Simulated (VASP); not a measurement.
## CoH4Cl2O2: equation of state with PBE

CoH4Cl2O2:

```xyz
9
Lattice="3.6395 -4.2767 0.0000 3.6395 4.2767 0.0000 -0.4707 0.0000 3.5374" Properties=species:S:1:pos:R:3 pbc="T T T"
Co    0.0000    0.0000    0.0000
Cl    5.3436    0.0000    1.5628
Cl    1.4645    0.0000    1.9746
O     3.6395    2.2427    0.0000
O     3.6395   -2.2427    0.0000
H     4.0009    1.7107    0.5660
H     2.8073    1.7107    2.9714
H     2.8073   -1.7107    2.9714
H     4.0009   -1.7107    0.5660
```

```json
{
  "Program": "VASP 6.6.1",
  "Task": "equation of state",
  "Functional": "PBE",
  "Potentials or basis": "VASP PAW PBE potentials, release 64 (Co, Cl, O, H)",
  "Cutoff": "520 eV",
  "k mesh": "5 × 5 × 8",
  "Occupations": "fermi-dirac, width 0.05 eV",
  "Spin": "collinear spin, ferromagnetic start",
  "Starting moments": "[2.0, 0.0, 0.0, 0.0, 0.0, 0.0, 0.0, 0.0, 0.0] μB"
}
```

```yaml
Equilibrium_volume: "14.22 Å³/atom (rough: see the caveat)"
Bulk_modulus_at_fixed_shape_and_positions: 90 GPa (rough)
```

Energy against volume, from the lowest point:
| volume (Å³/atom) | energy (meV/atom) |
| --- | --- |
| 11.501 | 146.44 |
| 11.746 | 112.88 |
| 11.991 | 83.13 |
| 12.235 | 56.85 |
| 12.480 | 33.75 |
| 12.725 | 17.11 |
| 12.969 | 0.00 |

All runs of the series together: 58 min on 1 thread of AMD EPYC 9R45 96-Core Processor (Zen 5), with other jobs on the host.

Caveat: the fit is doubtful: noisy points or a state that changes with volume; the minimum lies near or beyond the end of the volumes run; the cell was scaled at fixed shape and fractional positions, which overstates the stiffness of a crystal with free parameters, most of all of layers and chains.
